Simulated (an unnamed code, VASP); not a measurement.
**Cross-check of SnO2 between VASP and the unnamed code**

Aim: how closely do two programs agree when they are given the same cell, functional and k mesh? The cell is taken from a series of runs on this material, whose earlier steps may have relaxed, scaled, displaced or heated it; both programs get it as it stands.

Main program and level: unnamed code; plane waves, with VASP 6.6.1 beside it; HSE06.

## (1) Starting point

The cell holds 96 atoms: 32 Sn and 64 O. Cell: a = 11.498 Å, b = 11.498 Å, c = 13.485 Å, α = 54.1°, β = 54.1°, γ = 71.8°. It derives from SnO2 (SnO2 (P4_2/mnm)). Nearest the centre at fractional (0.500, 0.500, 0.347): O87 at 0.00 Å, Sn31 at 2.07 Å, Sn25 at 2.07 Å, Sn2 at 2.07 Å, O85 at 2.61 Å, O83 at 2.92 Å, O42 at 2.92 Å, O44 at 2.92 Å.

## (2) VASP: single point, HSE06

A single point takes one fixed geometry, so differences don't come from the geometry; what else differs is listed under the comparison.

Lines of VASP's logs that name or quote its potential files are left out.

The run reads the wave functions of an earlier VASP run, which isn't shown here.

Contents of INCAR:

```
SYSTEM = SnO2
PREC = Accurate
ENCUT = 520
EDIFF = 1E-06
NELM = 100
ISMEAR = 0
SIGMA = 0.01
LREAL = Auto
ALGO = Normal
LHFCALC = .TRUE.
AEXX = 0.25
GGA = PE
HFSCREEN = 0.208
LASPH = .TRUE.
NBANDS = 483
PRECFOCK = Fast
LORBIT = 11
LWAVE = .FALSE.
LCHARG = .FALSE.
ISIF = 2
```

Contents of POSCAR:

```
SnO2
1.0
    0.0000000000      9.5356239186      6.4238051661
    9.5356239186      0.0000000000      6.4238051661
    9.5356239186      9.5356239186      0.0000000000
Sn O
32 64
Direct
    0.1250000000      0.1250000000      0.1250000000
    0.3750000000      0.3750000000      0.3750000000
[... 2 atom lines left out ...]
    0.1250000000      0.1250000000      0.6250000000
[... 2 atom lines left out ...]
    0.2500000000      0.2500000000      0.7500000000
[... 1 atom line left out ...]
    0.3750000000      0.8750000000      0.3750000000
    0.0000000000      0.5000000000      0.0000000000
    0.2500000000      0.7500000000      0.2500000000
    0.1250000000      0.6250000000      0.6250000000
[... 1 atom line left out ...]
    0.0000000000      0.5000000000      0.5000000000
[... 2 atom lines left out ...]
    0.8750000000      0.3750000000      0.3750000000
    0.5000000000      0.0000000000      0.0000000000
    0.7500000000      0.2500000000      0.2500000000
    0.6250000000      0.1250000000      0.6250000000
[... 1 atom line left out ...]
    0.5000000000      0.0000000000      0.5000000000
[... 1 atom line left out ...]
    0.6250000000      0.6250000000      0.1250000000
[... 1 atom line left out ...]
    0.5000000000      0.5000000000      0.0000000000
    0.7500000000      0.7500000000      0.2500000000
[... 1 atom line left out ...]
    0.8750000000      0.8750000000      0.8750000000
    0.5000000000      0.5000000000      0.5000000000
[... 6 atom lines left out ...]
    0.2500000000      0.2500000000      0.4033248834
[... 3 atom lines left out ...]
    0.2783248834      0.4716751166      0.6250000000
[... 1 atom line left out ...]
    0.4716751166      0.2783248834      0.6250000000
[... 3 atom lines left out ...]
    0.2500000000      0.2500000000      0.5966751166
    0.0283248834      0.7216751166      0.3750000000
[... 1 atom line left out ...]
    0.2216751166      0.5283248834      0.3750000000
    0.4716751166      0.7783248834      0.1250000000
    0.0000000000      0.5000000000      0.1533248834
    0.2500000000      0.7500000000      0.4033248834
[... 1 atom line left out ...]
    0.2500000000      0.7500000000      0.0966751166
[... 4 atom lines left out ...]
    0.0000000000      0.5000000000      0.6533248834
[... 2 atom lines left out ...]
    0.2500000000      0.7500000000      0.5966751166
    0.5283248834      0.2216751166      0.3750000000
    0.7783248834      0.4716751166      0.1250000000
[... 1 atom line left out ...]
    0.9716751166      0.2783248834      0.1250000000
    0.5000000000      0.0000000000      0.1533248834
    0.7500000000      0.2500000000      0.4033248834
[... 1 atom line left out ...]
    0.7500000000      0.2500000000      0.0966751166
[... 4 atom lines left out ...]
    0.5000000000      0.0000000000      0.6533248834
[... 2 atom lines left out ...]
    0.7500000000      0.2500000000      0.5966751166
    0.5283248834      0.7216751166      0.3750000000
[... 1 atom line left out ...]
    0.7216751166      0.5283248834      0.3750000000
[... 1 atom line left out ...]
    0.5000000000      0.5000000000      0.1533248834
[... 1 atom line left out ...]
    0.5000000000      0.5000000000      0.3466751166
    0.7500000000      0.7500000000      0.0966751166
[... 4 atom lines left out ...]
    0.5000000000      0.5000000000      0.6533248834
    0.7500000000      0.7500000000      0.9033248834
[... 1 atom line left out ...]
    0.7500000000      0.7500000000      0.5966751166
```

Contents of KPOINTS:

```
Automatic mesh
0
Gamma
1 1 1
0 0 0
```

Potentials, in the order of the species: Sn_d and O (PBE family, release 64).

Started as:

```console
export OMP_NUM_THREADS=3
mpirun -np 1 vasp_gam
```

Numbers of over 12 decimals in the logs are rounded to 6 here.

Log:

```text
[banner, memory and clock lines left out]
running    1 mpi-ranks, on    1 nodes
[...]
Offloading initialized ...    1 GPUs detected
[...]
LDA part: xc-table for (Slater+PW92), standard interpolation
 found WAVECAR, reading the header
 POSCAR, INCAR and KPOINTS ok, starting setup
[...]
reading WAVECAR
 the WAVECAR file was read successfully
 initial charge from wavefunction
 entering main loop
       N       E                     dE             d eps       ncg     rms          rms(c)
DAV:   1    -0.757057136862E+03   -0.75706E+03   -0.18934E+01  1164   0.101E+01    0.579E+00
DAV:   2    -0.757454342764E+03   -0.39721E+00   -0.18695E+00  1212   0.250E+00    0.464E+00
DAV:   3    -0.757391542785E+03    0.62800E-01   -0.12583E-01  1500   0.100E+00    0.303E+00
DAV:   4    -0.757379308927E+03    0.12234E-01   -0.39725E-02  1332   0.417E-01    0.185E+00
[...]
DAV:  13    -0.757373033070E+03   -0.18309E-05   -0.86170E-07   572   0.321E-03    0.181E-02
DAV:  14    -0.757373034275E+03   -0.12057E-05   -0.46469E-07   564   0.264E-03    0.109E-02
DAV:  15    -0.757373035059E+03   -0.78391E-06   -0.28994E-07   564   0.211E-03
   1 F= -.75737304E+03 E0= -.75737304E+03  d E =-.300771E-15
```

OUTCAR, selected parts (step 2):

```text
  FREE ENERGIE OF THE ION-ELECTRON SYSTEM (eV)
  ---------------------------------------------------
  free  energy   TOTEN  =      -757.3730350593 eV

  energy  without entropy=     -757.3730350593  energy(sigma->0) =     -757.37303506
```

The run ends at a pressure of -2.40 GPa, with forces up to 1.3e-4 eV/Å.

## (3) the unnamed code: single point, HSE06

The unnamed code runs on its PAW soft_1 files.

The same cell, functional and mesh now go to the unnamed code.

Contents of input.yaml:

```yaml
crystal:
  checkpoint: "../q0_ideal.hrelax.run"
  host: checkpoint
basis:
  ecutwfc: 420
  xc_grid: 2
hamiltonian:
  xc: hse06
  pseudopotentials: { kind: paw, paw: { folder: soft_1 } }
kpoints:
  mp_grid: { grid: [1, 1, 1] }
scf:
  occupations: { method: fixed }
  max_iter: 80
output:
  forces: true
  charged_corrections:
    epsilon: [4.6, 4.6, 4.91]
    static_epsilon: [13.48, 13.48, 10.42]
    defect_position: [0.5, 0.5, 0.346864]
  eigenvalues: true
  eigenstates: { localisation: true }
  populations: true
checkpoint:
  read: "../q0_ideal.hrelax.run"
  write: "../q0_ideal.hyb.run"
  compress: false
  write_wavefunctions: true
  write_every: 100000
```

Started as:

```console
dft run input.yaml --threads 10 --pin off --max-ram 65945MiB --backend cuda --events-out ev --progress --plain --runs-dir out
```

Log:

```text
crystal.checkpoint: the structure is that of <dir>, a `relax` run, at its step 2: its result, under hse06 at a charge of 0 e; 96 atoms read, 0 with a starting moment; crystal.structure_sha256 for this input is
exact exchange: scf.exx.singularity resolves to wigner_seitz, which cuts the screened interaction at the faces of the exchange supercell's Wigner-Seitz cell, so that each pair interacts once, at the shortest of its separations (the periodic images that this leaves out come, for a point-like exchange hole, to about 0.002 eV on a filled level). The cut falls within the interaction's reach, and what an exchange supercel [...]
Engine: dft, x86_64-unknown-linux-gnu
Pseudopotentials: kind: paw
Pseudopotential: Sn, paw, valence charge 14, recommended cutoff 420 eV (normal), soft_1/Sn.paw
Pseudopotential: O, paw, valence charge 6, recommended cutoff 420 eV (normal), soft_1/O.paw
Functional definition: HSE06
  parameter a = 0.25
  parameter omega = 0.11/bohr
  exchange = pbe_x - a*pbe_x_sr(omega) + a*exact_x_sr(omega)
  correlation = pbe_c
davidson cushion auto → on  (no smearing: the cushion is to keep the highest requested band from converging to the state above it; pin scf.eigensolver.cushion to override)
device memory: the entry about to start is reckoned to put 5.5 GiB on a device that reports 78.6 GiB free
GPU FFT provider: cuFFT
GPU libraries: cuBLAS 13.8.2, cuFFT 12.4.0, cuSOLVER 12.3.4
Crystal: 96 atoms, lattice volume = 1168.209 Å³
Basis set: ecut = 420 eV, 22821 PW (Γ), exchange–correlation on 160×160×192 points (8 copies of the dense FFT grid, shifted against one another)
Bands: 512, of which v1, the nominal top of the filled ones, is band 416 counted from 1 (415 counted from 0)
Symmetry: 256 space group operations
Space group: P42/mnm (ITA 136), of the structure as read, at distance tolerance 1.1e-4 Å
k-points: 1
Non-local potential: Sn, projectors of the file, l = 0: 2, l = 1: 2, l = 2: 2, l = 3: 1
Non-local potential: O, projectors of the file, l = 0: 2, l = 1: 2, l = 2: 1
PAW form: soft (Blöchl's): semilocal exchange-correlation on the pseudo side does not see the compensation charge
PAW frozen core: Sn, regenerated for the run's functional, and the local potential with it (the file was generated under x = pbe(κ = 0.804, μ = 0.219515), c = pbe(β = 0.066725))
PAW frozen core: O, regenerated for the run's functional, and the local potential with it (the file was generated under x = pbe(κ = 0.804, μ = 0.219515), c = pbe(β = 0.066725))
PAW one-centre angular grid: Sn, 590 points (default); XC on 64 Gauss nodes
PAW one-centre angular grid: O, 110 points (default); XC on 96 Gauss nodes
Initial density: read from a saved state, or passed on in memory by an earlier SCF of this step, an earlier step, the calling program or the single point that the run made first
Stability of the state it starts from, as read at its close in the unpolarized treatment: not read, because the functional holds exact exchange (a hybrid, or Hartree-Fock), whose exchange loop this test does not read (fock_operator)
Initial wavefunctions: those read from a saved state, or passed on in memory by an earlier step or the calling program
GPU buffer pool allocated for 614400 grid points (all kernels)
GPU transforms: local potential and band sums: pruned to the plane-wave sphere, on 80×80×90
Functional: x = pbe(κ = 0.804, μ = 0.219515) + 0.25 (exact − pbe) at short range (hse, ω = 0.207870 Å⁻¹), c = pbe(β = 0.066725); HSE06 as pw.x's `hse` composes it (authors' and Libxc's form: `xc: wpbeh`)
[...]
atom  70  O      0.01640234     0.01640234     0.00000000
  atom  71  O     -0.01640234    -0.01640234     0.00000000
  atom  72  O     -0.01640234    -0.01640234    -0.00000000
  atom  73  Sn    -0.00000000    -0.00000000    -0.00000000
  atom  74  Sn    -0.00000000    -0.00000000     0.00000000
  atom  75  Sn    -0.00000000     0.00000000     0.00000000
  atom  76  Sn    -0.00000000     0.00000000     0.00000000
  atom  77  O     -0.01640234     0.01640234     0.00000000
  atom  78  O     -0.01640234     0.01640234     0.00000000
  atom  79  O      0.01640234    -0.01640234    -0.00000000
  atom  80  O      0.01640234    -0.01640234    -0.00000000
  atom  81  O      0.01640234     0.01640234     0.00000000
  atom  82  O      0.01640234     0.01640234     0.00000000
  atom  83  O     -0.01640234    -0.01640234    -0.00000000
  atom  84  O     -0.01640234    -0.01640234    -0.00000000
  atom  85  Sn    -0.00000000    -0.00000000     0.00000000
  atom  86  Sn    -0.00000000    -0.00000000    -0.00000000
  atom  87  Sn    -0.00000000     0.00000000    -0.00000000
  atom  88  Sn     0.00000000     0.00000000     0.00000000
  atom  89  O     -0.01640234     0.01640234     0.00000000
  atom  90  O     -0.01640234     0.01640234     0.00000000
  atom  91  O      0.01640234    -0.01640234    -0.00000000
  atom  92  O      0.01640234    -0.01640234    -0.00000000
  atom  93  O      0.01640234     0.01640234    -0.00000000
  atom  94  O      0.01640234     0.01640234     0.00000000
  atom  95  O     -0.01640234    -0.01640234    -0.00000000
  atom  96  O     -0.01640234    -0.01640234     0.00000000
  max |Σ_I F_I| component: 5.55e-17 eV/Å
--- Band table (eV) ---
  k-point 0: bands = [... 412 lower, 7.4441, 7.4441, 7.4441, 7.9320, 10.7153, 14.0365, 14.0365, 14.0365, ... 92 higher]
--- Löwdin populations: 96 sites ---
  site symbol       q [e]
     0     Sn     12.1394
     1     Sn     12.1394
     2     Sn     12.1394
     3     Sn     12.1394
     4      O      6.8645
     5      O      6.8645
     6      O      6.8645
     7      O      6.8645
     8      O      6.8645
     9      O      6.8645
    10      O      6.8645
    11      O      6.8645
    12     Sn     12.1394
    13     Sn     12.1394
    14     Sn     12.1394
    15     Sn     12.1394
    16      O      6.8645
    17      O      6.8645
    18      O      6.8645
    19      O      6.8645
    20      O      6.8645
    21      O      6.8645
    22      O      6.8645
    23      O      6.8645
[...]
88      O      6.8645
    89      O      6.8645
    90      O      6.8645
    91      O      6.8645
    92      O      6.8645
    93      O      6.8645
    94      O      6.8645
    95      O      6.8645
  spilling = 0.005060 (of n_electrons = 832.000000)
```

Elapsed: 8.1 s, on 1 × NVIDIA H100 80GB HBM3 with 10 threads of AMD EPYC 7R13 (Zen 3), shared host; peak memory 2.3 GiB.

## (4) Comparison

Known differences besides the potentials themselves: exact exchange at q = 0 is treated differently, which shows on coarse meshes; VASP keeps PBE cores, the unnamed code makes them for the functional; fixed occupations in the unnamed code, narrow Gaussian smearing in VASP; the cutoff is 420 eV in the unnamed code and 520 eV in VASP (PREC = Accurate, projectors in real space); VASP takes a coarser grid for exact exchange (PRECFOCK = Fast). Total energies have different zeros and are not compared.

Both answers:

| quantity | unnamed code | VASP | difference |
| --- | --- | --- | --- |
| gap on the k mesh (eV) | 2.783 | 2.780 | +0.004 |

The largest component of a force difference here is 16 meV/Å. A gap on the mesh is an upper bound, since the band edges may lie between its points.

## (5) Summary of results

* difference in gap on the k mesh (single point, HSE06): 0.0038 eV
* r.m.s. force difference (single point, HSE06): 11 meV/Å

What this shows: The r.m.s. force difference is 11 meV/Å (single point, HSE06), within the 12 meV/Å picked in this series as the mark of a large difference. How closely two codes agree says nothing of how well the functional describes the real material.

[Lines on the potential files, build, host, timing and source positions are cut from VASP's logs without a mark.]

[Logs are printed without paths, hosts, clocks, repeated set-up lines and the standing remarks that a program may print on its own settings, such as how far it seeks lower states.]

[Hosts, paths, dates, database ids (printed as entryN), source tags and the programs' standing remarks are cut or masked in the printed files.]

[VASP runs that did not converge can be left out without a line of their own.]
